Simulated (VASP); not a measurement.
# MgO (Fm-3m) in VASP: molecular dynamics with PBE+D3(BJ)

Aim: the molecular dynamics of MgO with PBE+D3(BJ).

Program: VASP 6.6.1. These are calculated values, not measurements. Logs are shortened: lines on timing, memory, paths and dates and some standing lists are left out, and cuts for length are marked.

## Step 1: The cell of the first run

It takes space group Fm-3m (No. 225, cubic). The conventional cell has a = 4.225 Å, b = 4.225 Å, c = 4.225 Å, α = 90.00°, β = 90.00°, γ = 90.00°. Within 2.8 Å of Mg (site symmetry m-3m) lie 6 O at 2.11 Å. O (site symmetry m-3m) has 6 Mg at 2.11 Å within 2.8 Å.

## Step 2: Molecular dynamics, PBE+D3(BJ)

INCAR reads:

```
ALGO = Normal
EDIFF = 1E-5
ENCUT = 520
GGA = PE
IBRION = 0
ISIF = 2
ISMEAR = -1
ISYM = 0
IVDW = 12
LANGEVIN_GAMMA = 10 10
LASPH = T
LCHARG = T
LREAL = Auto
LWAVE = F
MDALGO = 3
NELM = 60
NELMIN = 4
NSW = 40
POTIM = 1.0
PREC = Accurate
RANDOM_SEED = 547468 0 0
SIGMA = 0.05
TEBEG = 900.0
TEEND = 900.0
```

KPOINTS reads:

```
k-points
0
Gamma
  2 2 2
```

POSCAR reads:

```
MgO
1.0
    0.0000000000      4.2251000000      4.2251000000
    4.2251000000      0.0000000000      4.2251000000
    4.2251000000      4.2251000000      0.0000000000
Mg O
8 8
Direct
    0.0000000000      0.0000000000      0.0000000000
    0.0000000000      0.0000000000      0.5000000000
    0.0000000000      0.5000000000      0.0000000000
    0.0000000000      0.5000000000      0.5000000000
    0.5000000000      0.0000000000      0.0000000000
    0.5000000000      0.0000000000      0.5000000000
    0.5000000000      0.5000000000      0.0000000000
    0.5000000000      0.5000000000      0.5000000000
    0.2500000000      0.2500000000      0.2500000000
    0.2500000000      0.2500000000      0.7500000000
    0.2500000000      0.7500000000      0.2500000000
    0.2500000000      0.7500000000      0.7500000000
    0.7500000000      0.2500000000      0.2500000000
    0.7500000000      0.2500000000      0.7500000000
    0.7500000000      0.7500000000      0.2500000000
    0.7500000000      0.7500000000      0.7500000000
```

Potentials or basis: VASP PAW PBE potentials, release 64 (Mg, O).

On the command line:

```
> cat potpaw_PBE.64/Mg/POTCAR potpaw_PBE.64/O/POTCAR > POTCAR
> mpirun -np 1 vasp_std > vasp.out
```

OUTCAR:

```text
EDIFF = 1E-5
   ENCUT = 520
   GGA = PE
   IBRION = 0
   ISIF = 2
   ISMEAR = -1
   ISYM = 0
   IVDW = 12
   LASPH = T
   LREAL = Auto
   NELM = 60
   NELMIN = 4
   NSW = 40
   POTIM = 1.0
   PREC = Accurate
   TEBEG = 900.0
 IVDW          = 12

 ion  position               nearest neighbor table
   1  0.000  0.000  0.000-  10 2.11  11 2.11  12 2.11  13 2.11  14 2.11  15 2.11   2 2.99   3 2.99
                             5 2.99   2 2.99   4 2.99   6 2.99   3 2.99   4 2.99   7 2.99   5 2.99
   2  0.000  0.000  0.500-   9 2.11  11 2.11  12 2.11  13 2.11  14 2.11  16 2.11   1 2.99   4 2.99
                             6 2.99   1 2.99   3 2.99   5 2.99   3 2.99   4 2.99   8 2.99   5 2.99
   3  0.000  0.500  0.000-   9 2.11  10 2.11  12 2.11  13 2.11  15 2.11  16 2.11   1 2.99   4 2.99
                             7 2.99   2 2.99   4 2.99   8 2.99   1 2.99   2 2.99   5 2.99   5 2.99
   4  0.000  0.500  0.500-   9 2.11  10 2.11  11 2.11  14 2.11  15 2.11  16 2.11   2 2.99   3 2.99
                             8 2.99   1 2.99   3 2.99   7 2.99   1 2.99   2 2.99   6 2.99   6 2.99
   5  0.500  0.000  0.000-   9 2.11  10 2.11  11 2.11  14 2.11  15 2.11  16 2.11   1 2.99   6 2.99
                             7 2.99   2 2.99   6 2.99   8 2.99   3 2.99   7 2.99   8 2.99   1 2.99
   6  0.500  0.000  0.500-   9 2.11  10 2.11  12 2.11  13 2.11  15 2.11  16 2.11   2 2.99   5 2.99
                             8 2.99   1 2.99   5 2.99   7 2.99   4 2.99   7 2.99   8 2.99   1 2.99
   7  0.500  0.500  0.000-   9 2.11  11 2.11  12 2.11  13 2.11  14 2.11  16 2.11   3 2.99   5 2.99
                             8 2.99   4 2.99   6 2.99   8 2.99   1 2.99   5 2.99   6 2.99   1 2.99
   8  0.500  0.500  0.500-  10 2.11  11 2.11  12 2.11  13 2.11  14 2.11  15 2.11   4 2.99   6 2.99
                             7 2.99   3 2.99   5 2.99   7 2.99   2 2.99   5 2.99   6 2.99   2 2.99
   9  0.250  0.250  0.250-   2 2.11   3 2.11   4 2.11   5 2.11   6 2.11   7 2.11
  10  0.250  0.250  0.750-   1 2.11   3 2.11   4 2.11   5 2.11   6 2.11   8 2.11
  11  0.250  0.750  0.250-   1 2.11   2 2.11   4 2.11   5 2.11   7 2.11   8 2.11
  12  0.250  0.750  0.750-   1 2.11   2 2.11   3 2.11   6 2.11   7 2.11   8 2.11
  13  0.750  0.250  0.250-   1 2.11   2 2.11   3 2.11   6 2.11   7 2.11   8 2.11
  14  0.750  0.250  0.750-   1 2.11   2 2.11   4 2.11   5 2.11   7 2.11   8 2.11
  15  0.750  0.750  0.250-   1 2.11   3 2.11   4 2.11   5 2.11   6 2.11   8 2.11
  16  0.750  0.750  0.750-   2 2.11   3 2.11   4 2.11   5 2.11   6 2.11   7 2.11

IMPORTANT INFORMATION: All symmetrisations will be switched off!
NOSYMM: (Re-)initialisation of all symmetry stuff for point group C_1.

----------------------------------------------------------------------------------------

                                     Primitive cell

  volume of cell :     150.8485

  direct lattice vectors                    reciprocal lattice vectors
     0.000000000  4.225100000  4.225100000    -0.118340394  0.118340394  0.118340394
     4.225100000  0.000000000  4.225100000     0.118340394 -0.118340394  0.118340394
     4.225100000  4.225100000  0.000000000     0.118340394  0.118340394 -0.118340394

  length of vectors
     5.975193722  5.975193722  5.975193722     0.204971576  0.204971576  0.204971576

  position of ions in fractional coordinates (direct lattice)
     0.000000000  0.000000000  0.000000000
     0.000000000  0.000000000  0.500000000
     0.000000000  0.500000000  0.000000000
     0.000000000  0.500000000  0.500000000
     0.500000000  0.000000000  0.000000000
     0.500000000  0.000000000  0.500000000
[... 8 lines left out ...]
     0.750000000  0.750000000  0.250000000
     0.750000000  0.750000000  0.750000000

  ion indices of the primitive-cell ions
   primitive index   ion index
                 1           1
                 2           2
                 3           3
                 4           4
                 5           5
                 6           6
[... 8 lines left out ...]
                15          15
                16          16

----------------------------------------------------------------------------------------

 KPOINTS: k-points

Automatic generation of k-mesh.
 Grid dimensions read from file:
 generate k-points for:    2    2    2

 Generating k-lattice:

  Cartesian coordinates                     Fractional coordinates (reciprocal lattice)
    -0.059170197  0.059170197  0.059170197     0.500000000  0.000000000  0.000000000
     0.059170197 -0.059170197  0.059170197     0.000000000  0.500000000  0.000000000
     0.059170197  0.059170197 -0.059170197     0.000000000  0.000000000  0.500000000

  Length of vectors
     0.102485788  0.102485788  0.102485788

  Shift w.r.t. Gamma in fractional coordinates (k-lattice)
     0.000000000  0.000000000  0.000000000

 Subroutine IBZKPT returns following result:
 ===========================================

 Found      8 irreducible k-points:

 Following reciprocal coordinates:
            Coordinates               Weight
  0.000000  0.000000  0.000000      1.000000
  0.500000  0.000000  0.000000      1.000000
  0.000000  0.500000  0.000000      1.000000
  0.000000  0.000000  0.500000      1.000000
  0.500000  0.500000  0.500000      1.000000
  0.500000  0.500000  0.000000      1.000000
  0.000000  0.500000  0.500000      1.000000
  0.500000  0.000000  0.500000      1.000000
   k-points           NKPTS =      8   k-points in BZ     NKDIM =      8   number of bands    NBANDS=     41
   number of dos      NEDOS =    301   number of ions     NIONS =     16
   total plane-waves  NPLWV = 110592
   dimension x,y,z NGX =    48 NGY =   48 NGZ =   48
   dimension x,y,z NGXF=    96 NGYF=   96 NGZF=   96
   ions per type =               8   8
   NGX,Y,Z   is equivalent  to a cutoff of  13.35, 13.35, 13.35 a.u.
   NGXF,Y,Z  is equivalent  to a cutoff of  26.71, 26.71, 26.71 a.u.
 SYSTEM =  unknown system
   PREC   = accura    normal or accurate (medium, high low for compatibility)
   ISTART =      0    job   : 0-new  1-cont  2-samecut
   ICHARG =      2    charge: 1-file 2-atom 10-const
   ISPIN  =      1    spin polarized calculation?
   LNONCOLLINEAR =      F non collinear calculations
   LSORBIT =      F    spin-orbit coupling
   LASPH  =      T    aspherical Exc in radial PAW
   ENCUT  =  520.0 eV  38.22 Ry    6.18 a.u.  11.11 11.11 11.11*2*pi/ulx,y,z
   NELM   =     60;   NELMIN=  4; NELMDL= -5     # of ELM steps
   EDIFF  = 0.1E-04   stopping-criterion for ELM
   LREAL  =      T    real-space projection
   EDIFFG = 0.1E-03   stopping-criterion for IOM
   NSW    =     40    number of steps for IOM
   IBRION =      0    ionic relax: 0-MD 1-quasi-New 2-CG
   NFREE  =      0    steps in history (QN), initial steepest desc. (CG)
   ISIF   =      2    stress and relaxation
   ISYM   =      0    0-nonsym 1-usesym 2-fastsym
   POTIM  = 1.0000    time-step for ionic-motion
   TEBEG  =  900.0;   TEEND  = 900.0 temperature during run
   PSTRESS=    0.0 pullay stress
   NELECT =      64.0000    total number of electrons
   NUPDOWN=      -1.0000    fix difference up-down
   EMIN   =  10.00;   EMAX   =-10.00  energy-range for DOS
   EFERMI =   0.00;   METHOD = LEGACY
   ISMEAR =    -1;   SIGMA  =   0.05  broadening in eV -4-tet -1-fermi 0-gaus
   EFERMI_NEDOS =   21; number of points for ismear=-14 and -15
   IALGO  =     38    algorithm
   IMIX   =      4    mixing-type and parameters
     AMIX     =   0.40;   BMIX     =  1.00
     AMIX_MAG =   1.60;   BMIX_MAG =  1.00
  volume/ion in A,a.u.               =       9.43        63.62
  Fermi-wavevector in a.u.,A,eV,Ry     =   1.230140  2.324627 20.588936  1.513244
  Thomas-Fermi vector in A             =   2.365000
   LORBIT       =      0    0 simple, 1 ext, 2 COOP (PROOUT), +10 PAW based schemes
   GGA     = PE    functional components
   LHFCALC =     F    Hartree Fock is set to
   AEXX    =    0.0000 exact exchange contribution
   IVDW    =    12    specifies the selected vdW correction
   LEPSILON=     F    determine dielectric tensor
   LRPA    =     F    only Hartree local field effects (RPA)
 molecular dynamics for ions
 non-spin polarized calculation
  energy-cutoff  :      520.00
  volume of cell :      150.85
 maximum number of plane-waves:      4092
 NGX is ok and might be reduce to    48
   NGX = 23   NGY = 23   NGZ = 23

--------------------------------------- Ionic step        1  -------------------------------------------

 number of electron      64.0000040 magnetization

 Free energy of the ion-electron system (eV)
  ---------------------------------------------------
  ext. energy  EPLUGINS =         0.00000000
  ---------------------------------------------------
  free energy    TOTEN  =       -95.17637317 eV

  energy without entropy =      -95.17637317  energy(sigma->0) =      -95.17637317

------------------------ aborting loop because EDIFF is reached ----------------------------------------

 Edisp (eV)   -4.64515

 E8    (eV) :    -1.8189

  FORCE on cell =-STRESS in cart. coord.  units (eV):
  Direction    XX          YY          ZZ          XY          YZ          ZX
  --------------------------------------------------------------------------------------
  -------------------------------------------------------------------------------------
  Total      -2.47175    -2.47172    -2.47181     0.00001     0.00004     0.00003
  in kB     -26.25266   -26.25244   -26.25339     0.00013     0.00047     0.00027
  external pressure =      -26.25 kB  Pullay stress =        0.00 kB
[... 165 lines left out ...]
  ENERGY OF THE ELECTRON-ION-THERMOSTAT SYSTEM (eV)
  ---------------------------------------------------
% ion-electron   TOTEN  =       -99.786891  see above
  kinetic energy EKIN   =         1.777890
  kin. lattice  EKIN_LAT=         0.000000  (temperature  859.64 K)
  nose potential ES     =         0.000000
  nose kinetic   EPS    =         0.000000
  ---------------------------------------------------
  total energy   ETOTAL =       -98.009002 eV

[... ionic steps 4 to 37 ...]

--------------------------------------- Ionic step       38  -------------------------------------------

 number of electron      64.0000002 magnetization

------------------------ aborting loop because EDIFF is reached ----------------------------------------

 Edisp (eV)   -4.64639

 E8    (eV) :    -1.8198
[... 109 lines left out ...]
  ENERGY OF THE ELECTRON-ION-THERMOSTAT SYSTEM (eV)
  ---------------------------------------------------
% ion-electron   TOTEN  =       -98.902105  see above
  kinetic energy EKIN   =         1.301964
  kin. lattice  EKIN_LAT=         0.000000  (temperature  629.52 K)
  nose potential ES     =         0.000000
  nose kinetic   EPS    =         0.000000
  ---------------------------------------------------
  total energy   ETOTAL =       -97.600141 eV

--------------------------------------- Ionic step       40  -------------------------------------------

 number of electron      64.0000001 magnetization

 Free energy of the ion-electron system (eV)
  ---------------------------------------------------
  ext. energy  EPLUGINS =         0.00000000
  ---------------------------------------------------
  free energy    TOTEN  =       -94.26108720 eV

  energy without entropy =      -94.26108720  energy(sigma->0) =      -94.26108720

 E-fermi :   4.4199     XC(G=0): -11.0274

 val. band max:        3.2683935535   @ k =   0.0000   0.0000   0.0000
 cond. band min:       7.6715835160   @ k =   0.0000   0.0000   0.0000
 fundamental gap:      4.4031899625
 Fermi energy:         4.4198660016

 k-point     1 :       0.0000    0.0000    0.0000
  band No.  band energies     occupation
      1     -14.1370      2.00000
      2     -13.0529      2.00000
      3     -12.9319      2.00000
      4     -12.8533      2.00000
      5     -12.8035      2.00000
      6     -12.5347      2.00000
[... 394 lines left out ...]
  ENERGY OF THE ELECTRON-ION-THERMOSTAT SYSTEM (eV)
  ---------------------------------------------------
% ion-electron   TOTEN  =       -98.907425  see above
  kinetic energy EKIN   =         1.380013
  kin. lattice  EKIN_LAT=         0.000000  (temperature  667.26 K)
  nose potential ES     =         0.000000
  nose kinetic   EPS    =         0.000000
  ---------------------------------------------------
  total energy   ETOTAL =       -97.527413 eV
```

Wall time 20 min (1 thread of Intel Xeon 6975P-C (Granite Rapids), shared host); peak memory 0.4 GiB.

Results:

| Item | Value |
| --- | --- |
| Dispersion energy per atom | -0.290 eV |

The path:
| step | potential energy change (eV) | largest force (eV/Å) | pressure (GPa) | volume (Å³) | temperature (K) |
| --- | --- | --- | --- | --- | --- |
| 1 | 0.0000 | 0.0001 | -2.63 | 150.85 | 886 |
| 2 | 0.0086 | 0.1738 | -2.60 | 150.85 | 879 |
| 3 | 0.0346 | 0.3367 | -2.50 | 150.85 | 860 |
| 4 | 0.0773 | 0.5029 | -2.38 | 150.85 | 832 |
| 5 | 0.1357 | 0.6813 | -2.19 | 150.85 | 821 |
| 6 | 0.2105 | 0.8748 | -1.98 | 150.85 | 799 |
| 7 | 0.2986 | 1.0637 | -1.71 | 150.85 | 755 |
| 8 | 0.3968 | 1.2474 | -1.41 | 150.85 | 708 |
| 9 | 0.5071 | 1.4323 | -1.08 | 150.85 | 651 |
| 10 | 0.6199 | 1.6031 | -0.74 | 150.85 | 595 |
| 11 | 0.7341 | 1.7500 | -0.42 | 150.85 | 554 |
| 12 | 0.8454 | 1.8891 | -0.10 | 150.85 | 479 |
| 13 | 0.9470 | 2.0312 | 0.19 | 150.85 | 428 |
| 14 | 1.0430 | 2.1455 | 0.47 | 150.85 | 411 |
| 15 | 1.1338 | 2.2515 | 0.73 | 150.85 | 372 |
| 16 | 1.2086 | 2.3285 | 0.94 | 150.85 | 347 |
| 17 | 1.2692 | 2.3619 | 1.09 | 150.85 | 353 |
| 18 | 1.3198 | 2.3620 | 1.21 | 150.85 | 345 |
| 19 | 1.3586 | 2.3375 | 1.30 | 150.85 | 337 |
| 20 | 1.3837 | 2.3068 | 1.33 | 150.85 | 345 |
| 21 | 1.3927 | 2.3057 | 1.31 | 150.85 | 345 |
| 22 | 1.3909 | 2.3002 | 1.27 | 150.85 | 342 |
| 23 | 1.3744 | 2.2741 | 1.18 | 150.85 | 348 |
| 24 | 1.3567 | 2.2557 | 1.08 | 150.85 | 359 |
| 25 | 1.3391 | 2.2181 | 0.98 | 150.85 | 376 |
| 26 | 1.3035 | 2.1529 | 0.82 | 150.85 | 419 |
| 27 | 1.2686 | 2.0678 | 0.66 | 150.85 | 459 |
| 28 | 1.2253 | 1.9797 | 0.50 | 150.85 | 478 |
| 29 | 1.1776 | 1.9936 | 0.30 | 150.85 | 498 |
| 30 | 1.1293 | 2.0038 | 0.10 | 150.85 | 532 |
| 31 | 1.0825 | 1.9724 | -0.08 | 150.85 | 550 |
| 32 | 1.0443 | 1.9313 | -0.23 | 150.85 | 586 |
| 33 | 1.0107 | 1.8948 | -0.38 | 150.85 | 607 |
| 34 | 0.9854 | 1.8672 | -0.48 | 150.85 | 572 |
| 35 | 0.9605 | 1.8278 | -0.59 | 150.85 | 565 |
| 36 | 0.9453 | 1.8501 | -0.65 | 150.85 | 592 |
| 37 | 0.9324 | 1.9031 | -0.69 | 150.85 | 616 |
| 38 | 0.9226 | 1.9357 | -0.71 | 150.85 | 620 |
| 39 | 0.9194 | 1.9665 | -0.69 | 150.85 | 630 |
| 40 | 0.9141 | 1.9868 | -0.68 | 150.85 | 667 |

Caveat: the k points lie up to 0.64 Å⁻¹ apart.
